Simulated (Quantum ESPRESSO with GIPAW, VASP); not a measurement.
# Al2O3 (Corundum): NMR shieldings from two programs

The same structure and functional (PBE) go through two programs with their own PAW files. All values are calculated, scalar-relativistic and without spin-orbit coupling, include the cores, and leave out the macroscopic shape term.

Space group R-3c (No. 167); atoms are numbered in the order of the file.

```xyz
10
Lattice="2.3803 1.3742 4.3319 -2.3803 1.3742 4.3319 0.0000 -2.7485 4.3319" Properties=species:S:1:pos:R:3 pbc="T T T"
Al    0.0000    0.0000   11.0743
Al    0.0000    0.0000    8.4191
Al    0.0000    0.0000    1.9213
Al    0.0000    0.0000    4.5765
O    -1.6503   -0.1099    5.4148
O     0.7300    1.4841    5.4148
O     0.9203   -1.3742    5.4148
O     1.6503    0.1099    7.5808
O    -0.7300   -1.4841    7.5808
O    -0.9203    1.3742    7.5808
```

- VASP 6.6.1: LCHIMAG, datasets Al and O (PBE 64), 560 eV, mesh 5×5×5
- gipaw.x (a patched development version of Quantum ESPRESSO): pslibrary recipes Al n and O n, 55 Ry, mesh 5×5×5

**Question.** How far do the isotropic shieldings agree, site by site?

| site | like atoms | σ VASP (ppm) | σ gipaw.x (ppm) | span VASP | span gipaw.x |
| --- | --- | --- | --- | --- | --- |
| Al1 | 4 | 531.4 | 533.2 | 12.1 | 12.0 |
| O5 | 6 | 165.3 | 169.0 | 7.7 | 7.3 |

VASP and gipaw.x, which both use linear response, differ by -3.8 ppm on O5 and by -1.8 ppm on Al1, the extremes here. VASP's shape term for a sphere would add 11.7 ppm to every site.

Measured cost of this study's runs, whether or not they are used above (PBE, Al2O3, 10 atoms, k-mesh 5×5×5), on shared hosts:

| program | run | cutoff | hardware | wall time |
| --- | --- | --- | --- | --- |
| Quantum ESPRESSO's pw.x | SCF | 55 Ry | 4 MPI ranks of Arm Neoverse N1 | 2.4 min |
| Quantum ESPRESSO's gipaw.x | NMR shieldings | 55 Ry | 4 MPI ranks of Arm Neoverse N1 | 10 min |
| VASP | NMR shieldings and field gradients | 560 eV | 4 MPI ranks of AMD EPYC 7R43 (Zen 3) | not given |

Each time is that of one step. Some steps read the files of earlier runs, which need not all be listed here.

[Logs are printed without paths, hosts, clocks, repeated set-up lines and the standing remarks that a program may print on its own settings, such as how far it seeks lower states.]

[Hosts, paths, dates, database ids (printed as entryN), source tags and the programs' standing remarks are cut or masked in the printed files.]

[This study's Quantum ESPRESSO runs used a patched development version (8.0dev).]
